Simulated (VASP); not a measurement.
# MgNiH (P4/mmm) in VASP: a series of runs, part 3 of 3

VASP 6.6.1. The steps go on from the part before.

### Step 5. Relaxation of cell and atoms, PBEsol, target pressure 4 GPa, at which the enthalpy is minimised

This run uses another cell than the first one, of 9.68 Å³/atom.

Input file INCAR:

```
PREC = Accurate ; ENCUT = 600
EDIFF = 1E-7 ; ISMEAR = 0
SIGMA = 0.1 ; LREAL = False
LASPH = True ; NELM = 100
ALGO = Normal ; ISIF = 3
LWAVE = False ; LCHARG = False
GGA = PS ; IBRION = 2
NSW = 70 ; EDIFFG = -0.008
PSTRESS = 40.0
```

Input file KPOINTS:

```
regular mesh
0
Gamma
  14 14 14
```

Input file POSCAR:

```
MgNiH
1.0
    3.0217906806      0.0000000000      0.0000000000
    0.0000000000      3.0217906806      0.0000000000
    0.0000000000      0.0000000000      3.1792483594
Mg Ni H
1 1 1
Direct
    0.0000000000      0.0000000000      0.0000000000
    0.5000000000      0.5000000000      0.5000000000
    0.5000000000      0.5000000000      0.0000000000
```

Potentials or basis: VASP PAW PBE potentials, release 64 (Mg, Ni, H).

Started as:

```
> cat potpaw_PBE.64/Mg/POTCAR potpaw_PBE.64/Ni/POTCAR potpaw_PBE.64/H/POTCAR > POTCAR
> mpirun -np 1 vasp_std > vasp.out
```

OUTCAR:

```text
PREC = Accurate
   ENCUT = 600
   EDIFF = 1E-7
   ISMEAR = 0
   LREAL = False
   LASPH = True
   NELM = 100
   ISIF = 3
   GGA = PS
   IBRION = 2
   NSW = 70
   EDIFFG = -0.008
   PSTRESS = 40.0

 ion  position               nearest neighbor table
   1  0.000  0.000  0.000-   3 2.14   3 2.14   3 2.14   3 2.14   2 2.66   2 2.66   2 2.66   2 2.66
                             2 2.66   2 2.66   2 2.66   2 2.66
   2  0.500  0.500  0.500-   3 1.59   3 1.59   1 2.66   1 2.66   1 2.66   1 2.66   1 2.66   1 2.66
                             1 2.66   1 2.66
   3  0.500  0.500  0.000-   2 1.59   2 1.59   1 2.14   1 2.14   1 2.14   1 2.14

  LATTYP: Found a simple tetragonal cell.
 ALAT       =     3.0217906806
 C/A-ratio  =     1.0521074076

  Lattice vectors:

 A1 = (   3.0217906806,   0.0000000000,   0.0000000000)
 A2 = (   0.0000000000,   3.0217906806,   0.0000000000)
 A3 = (   0.0000000000,   0.0000000000,   3.1792483594)

Analysis of symmetry for initial positions (statically):
=====================================================================
 Subroutine PRICEL returns:
 Original cell was already a primitive cell.

 Routine SETGRP: Setting up the symmetry group for a
 simple tetragonal supercell.

 Subroutine GETGRP returns: Found 16 space group operations
 (whereof 16 operations were pure point group operations)
 out of a pool of 16 trial point group operations.

The static configuration has the point symmetry D_4h.

Analysis of symmetry for dynamics (positions and initial velocities):
=====================================================================
 Subroutine PRICEL returns:
 Original cell was already a primitive cell.

 Routine SETGRP: Setting up the symmetry group for a
 simple tetragonal supercell.

 Subroutine GETGRP returns: Found 16 space group operations
 (whereof 16 operations were pure point group operations)
 out of a pool of 16 trial point group operations.

The dynamic configuration has the point symmetry D_4h.

 Subroutine INISYM returns: Found 16 space group operations
 (whereof 16 operations are pure point group operations),
 and found     1 'primitive' translations

----------------------------------------------------------------------------------------

                                     Primitive cell

  volume of cell :      29.0304

  direct lattice vectors                    reciprocal lattice vectors
     3.021790681  0.000000000  0.000000000     0.330929606  0.000000000  0.000000000
     0.000000000  3.021790681  0.000000000     0.000000000  0.330929606  0.000000000
     0.000000000  0.000000000  3.179248359     0.000000000  0.000000000  0.314539755

  length of vectors
     3.021790681  3.021790681  3.179248359     0.330929606  0.330929606  0.314539755

  position of ions in fractional coordinates (direct lattice)
     0.000000000  0.000000000  0.000000000
     0.500000000  0.500000000  0.500000000
     0.500000000  0.500000000  0.000000000

  ion indices of the primitive-cell ions
   primitive index   ion index
                 1           1
                 2           2
                 3           3

----------------------------------------------------------------------------------------

[... 56 lines left out ...]
   ions per type =               1   1   1
   NGX,Y,Z   is equivalent  to a cutoff of  13.20, 13.20, 14.64 a.u.
   NGXF,Y,Z  is equivalent  to a cutoff of  26.41, 26.41, 29.28 a.u.
 SYSTEM =  unknown system
   PREC   = accura    normal or accurate (medium, high low for compatibility)
   ISTART =      0    job   : 0-new  1-cont  2-samecut
   ICHARG =      2    charge: 1-file 2-atom 10-const
   ISPIN  =      1    spin polarized calculation?
   LNONCOLLINEAR =      F non collinear calculations
   LSORBIT =      F    spin-orbit coupling
   LASPH  =      T    aspherical Exc in radial PAW
   ENCUT  =  600.0 eV  44.10 Ry    6.64 a.u.   6.04  6.04  6.35*2*pi/ulx,y,z
   NELM   =    100;   NELMIN=  2; NELMDL= -5     # of ELM steps
   EDIFF  = 0.1E-06   stopping-criterion for ELM
   LREAL  =      F    real-space projection
   EDIFFG = -.8E-02   stopping-criterion for IOM
   NSW    =     70    number of steps for IOM
   IBRION =      2    ionic relax: 0-MD 1-quasi-New 2-CG
   NFREE  =      1    steps in history (QN), initial steepest desc. (CG)
   ISIF   =      3    stress and relaxation
   ISYM   =      2    0-nonsym 1-usesym 2-fastsym
   POTIM  = 0.5000    time-step for ionic-motion
   TEBEG  =    0.0;   TEEND  =   0.0 temperature during run
   PSTRESS=   40.0 pullay stress
   NELECT =      13.0000    total number of electrons
   NUPDOWN=      -1.0000    fix difference up-down
   EMIN   =  10.00;   EMAX   =-10.00  energy-range for DOS
   EFERMI =   0.00;   METHOD = LEGACY
   ISMEAR =     0;   SIGMA  =   0.10  broadening in eV -4-tet -1-fermi 0-gaus
   EFERMI_NEDOS =   21; number of points for ismear=-14 and -15
   IALGO  =     38    algorithm
   IMIX   =      4    mixing-type and parameters
     AMIX     =   0.40;   BMIX     =  1.00
     AMIX_MAG =   1.60;   BMIX_MAG =  1.00
  volume/ion in A,a.u.               =       9.68        65.30
  Fermi-wavevector in a.u.,A,eV,Ry     =   1.252482  2.366848 21.343616  1.568712
  Thomas-Fermi vector in A             =   2.386380
   LORBIT       =      0    0 simple, 1 ext, 2 COOP (PROOUT), +10 PAW based schemes
   GGA     = PS    functional components
   LHFCALC =     F    Hartree Fock is set to
   AEXX    =    0.0000 exact exchange contribution
   IVDW    =     0    specifies the selected vdW correction
   LEPSILON=     F    determine dielectric tensor
   LRPA    =     F    only Hartree local field effects (RPA)
 conjugate gradient relaxation of ions
 non-spin polarized calculation
 Gauss-broadening in eV      SIGMA  =   0.10
  energy-cutoff  :      600.00
  volume of cell :       29.03
 maximum number of plane-waves:       991
   NGX = 13   NGY = 13   NGZ = 13

--------------------------------------- Ionic step        1  -------------------------------------------

 number of electron      13.0000002 magnetization

 Free energy of the ion-electron system (eV)
  ---------------------------------------------------
  ext. energy  EPLUGINS =         0.00000000
  ---------------------------------------------------
  free energy    TOTEN  =       -11.78852285 eV

  energy without entropy =      -11.78514513  energy(sigma->0) =      -11.78683399

------------------------ aborting loop because EDIFF is reached ----------------------------------------

  FORCE on cell =-STRESS in cart. coord.  units (eV):
  Direction    XX          YY          ZZ          XY          YZ          ZX
  --------------------------------------------------------------------------------------
  -------------------------------------------------------------------------------------
  Total        0.7126246      0.7126246      1.0269888      0.0000000      0.0000000      0.0000000
  in kB       39.3294757     39.3294757     56.6791165      0.0000000      0.0000000      0.0000000
  external PRESSURE =       5.1126893 kB  Pullay stress =      40.0000000 kB
[... 143 lines left out ...]
--------------------------------------- Ionic step        5  -------------------------------------------

 number of electron      12.9999999 magnetization

 Free energy of the ion-electron system (eV)
  ---------------------------------------------------
  ext. energy  EPLUGINS =         0.00000000
  ---------------------------------------------------
  free energy    TOTEN  =       -11.79053541 eV

  energy without entropy =      -11.78695186  energy(sigma->0) =      -11.78874364

 E-fermi :   6.0918     XC(G=0): -11.2884

 val. band max:        6.0784816961   @ k =   0.3571   0.3571   0.4286
 cond. band min:       6.1174525916   @ k =   0.2143   0.0000   0.2857
 fundamental gap:      0.0389708955
 Fermi energy:         6.0917533125

 k-point     1 :       0.0000    0.0000    0.0000
  band No.  band energies     occupation
      1      -4.4713      2.00000
      2       1.9688      2.00000
      3       3.7318      2.00000
      4       4.6035      2.00000
      5       4.6035      2.00000
      6       5.0439      2.00000
      7      10.9710      0.00000
      8      11.5429      0.00000
      9      12.8337      0.00000
     10      12.8337      0.00000
[... 287 lines left out ...]
 k-point    24 :       0.3571    0.2143    0.0000
  band No.  band energies     occupation
      1      -2.5681      2.00000
      2       2.4055      2.00000
      3       3.8940      2.00000
      4       4.1870      2.00000
      5       4.4419      2.00000
      6       4.5174      2.00000
      7       6.4895      0.00000
      8       9.6530      0.00000
      9      13.9425      0.00000
     10      14.2533      0.00000

 [... further k-points ...]

------------------------ aborting loop because EDIFF is reached ----------------------------------------

  FORCE on cell =-STRESS in cart. coord.  units (eV):
  Direction    XX          YY          ZZ          XY          YZ          ZX
  --------------------------------------------------------------------------------------
  -------------------------------------------------------------------------------------
  Total        0.7244826      0.7244826      0.7308558      0.0000000     -0.0000000      0.0000000
  in kB       39.9408343     39.9408343     40.2921919      0.0000000     -0.0000000      0.0000000
  external PRESSURE =       0.0579535 kB  Pullay stress =      40.0000000 kB
[... 22 lines left out ...]
  energy  without entropy=      -11.7869518612  energy(sigma->0) =      -11.78874364

  enthalpy is  TOTEN    =       -11.0649796230 eV   P V=        0.7255557863

 reached required accuracy - stopping structural energy minimisation
```

OSZICAR:

```text
N       E                     dE             d eps       ncg     rms          rms(c)
DAV:   1     0.442903673319E+02    0.44290E+02   -0.66112E+03  5792   0.150E+03
DAV:   2    -0.116348118125E+02   -0.55925E+02   -0.53381E+02  5810   0.220E+02
DAV:   3    -0.132438078703E+02   -0.16090E+01   -0.15956E+01  6748   0.482E+01
[... 41 lines left out ...]
DAV:   3    -0.117906099713E+02    0.37035E-02   -0.26330E-02  6274   0.273E+00    0.635E-02
DAV:   4    -0.117905372313E+02    0.72740E-04   -0.24349E-04  6080   0.183E-01    0.129E-02
DAV:   5    -0.117905357919E+02    0.14394E-05   -0.11329E-05  6866   0.441E-02    0.517E-03
DAV:   6    -0.117905354293E+02    0.36254E-06   -0.12404E-06  6780   0.102E-02    0.109E-03
DAV:   7    -0.117905354093E+02    0.20048E-07   -0.60815E-08  3044   0.303E-03
   5 F= -.11064980E+02 E0= -.11063188E+02  d E =-.312953E-03
```

CONTCAR:

```text
MgNiH
   1.00000000000000
     3.0116325239896575    0.0000000000000000    0.0000000000000000
     0.0000000000000000    3.0116325239896575    0.0000000000000000
     0.0000000000000000    0.0000000000000000    3.2041839724888077
  Mg              Ni              H
     1     1     1
Direct
     0.0000000000000000    0.0000000000000000    0.0000000000000000
     0.5000000000000000    0.5000000000000000    0.5000000000000000
     0.5000000000000000    0.5000000000000000    0.0000000000000000

  0.00000000E+00  0.00000000E+00  0.00000000E+00
  0.00000000E+00  0.00000000E+00  0.00000000E+00
  0.00000000E+00  0.00000000E+00  0.00000000E+00
```

Run time: 4.2 min. Hardware: 1 thread of Intel Xeon Platinum 8375C at 2.90GHz (Ice Lake), shared host; peak memory 0.28 GiB.

Results:

```yaml
Free_energy: -11.7905 eV
Relaxed_volume: 9.69 Å³/atom
Relaxed_cell: a = 3.012 Å, b = 3.012 Å, c = 3.204 Å, α = 90.00°, β = 90.00°, γ = 90.00°
Space_group_after_relaxing_to_0.1_Å: P4/mmm (No. 123)
Energy_change_on_relaxing_the_run_minimises_the_enthalpy: -0.7 meV/atom
Ionic_steps: 5
Pressure_after_relaxing: 4.0 GPa
Band_gap_on_the_k_mesh: zero (an odd number of electrons leaves a band half filled)
```

Step by step:
| step | energy change (eV) | largest force (eV/Å) | pressure (GPa) | volume (Å³) |
| --- | --- | --- | --- | --- |
| 1 | 0.0000 | 0.0000 | 4.51 | 29.03 |
| 2 | -0.0041 | 0.0000 | 3.80 | 29.16 |
| 3 | -0.0050 | 0.0000 | 3.63 | 29.19 |
| 4 | -0.0034 | 0.0000 | 3.83 | 29.12 |
| 5 | -0.0020 | 0.0000 | 4.01 | 29.06 |

Final structure:
```yaml
crystal:
  lattice:
    - [3.01163, 0.00000, 0.00000]
    - [0.00000, 3.01163, 0.00000]
    - [0.00000, 0.00000, 3.20418]
  atoms:
    - { symbol: Mg, position: [0.00000, 0.00000, 0.00000] }
    - { symbol: Ni, position: [0.50000, 0.50000, 0.50000] }
    - { symbol: H, position: [0.50000, 0.50000, 0.00000] }
```

Caveat: the cell is relaxed towards a set pressure, so the run minimises the enthalpy, not the energy; the PAW data sets were made with another functional, which shifts forces and pressure a little. Spin polarisation is off, so any magnetic state and its effect on volume and gap are missing.

### Step 6. Summary

| task | cell | cutoff (eV) | gap on the mesh (eV) | pressure (GPa) |
| --- | --- | --- | --- | --- |
| single point | a = 3.052, b = 3.052, c = 3.211 Å, 3 atoms | 520 | none | 1.0 |
| single point | a = 3.067, b = 3.067, c = 3.214 Å, 3 atoms | 520 | none | 0.0 |
| single point | a = 3.083, b = 3.083, c = 3.217 Å, 3 atoms | 520 | none | -1.0 |
| relaxation of cell and atoms | relaxed to 4 GPa from a = 3.022, b = 3.022, c = 3.179 Å, 3 atoms | 600 | none | 4.0 |

Alike in all rows: level PBEsol; potentials or basis VASP PAW PBE potentials, release 64 (Mg, Ni, H); no spin polarisation; k mesh 14 × 14 × 14; smearing gaussian 0.1 eV.

Caveats: the PAW data sets were made with another functional, which shifts forces and pressure a little; the cell is relaxed towards a set pressure, so the run minimises the enthalpy, not the energy (at least some runs).

Absolute energies hang on the potentials; compare differences alone.
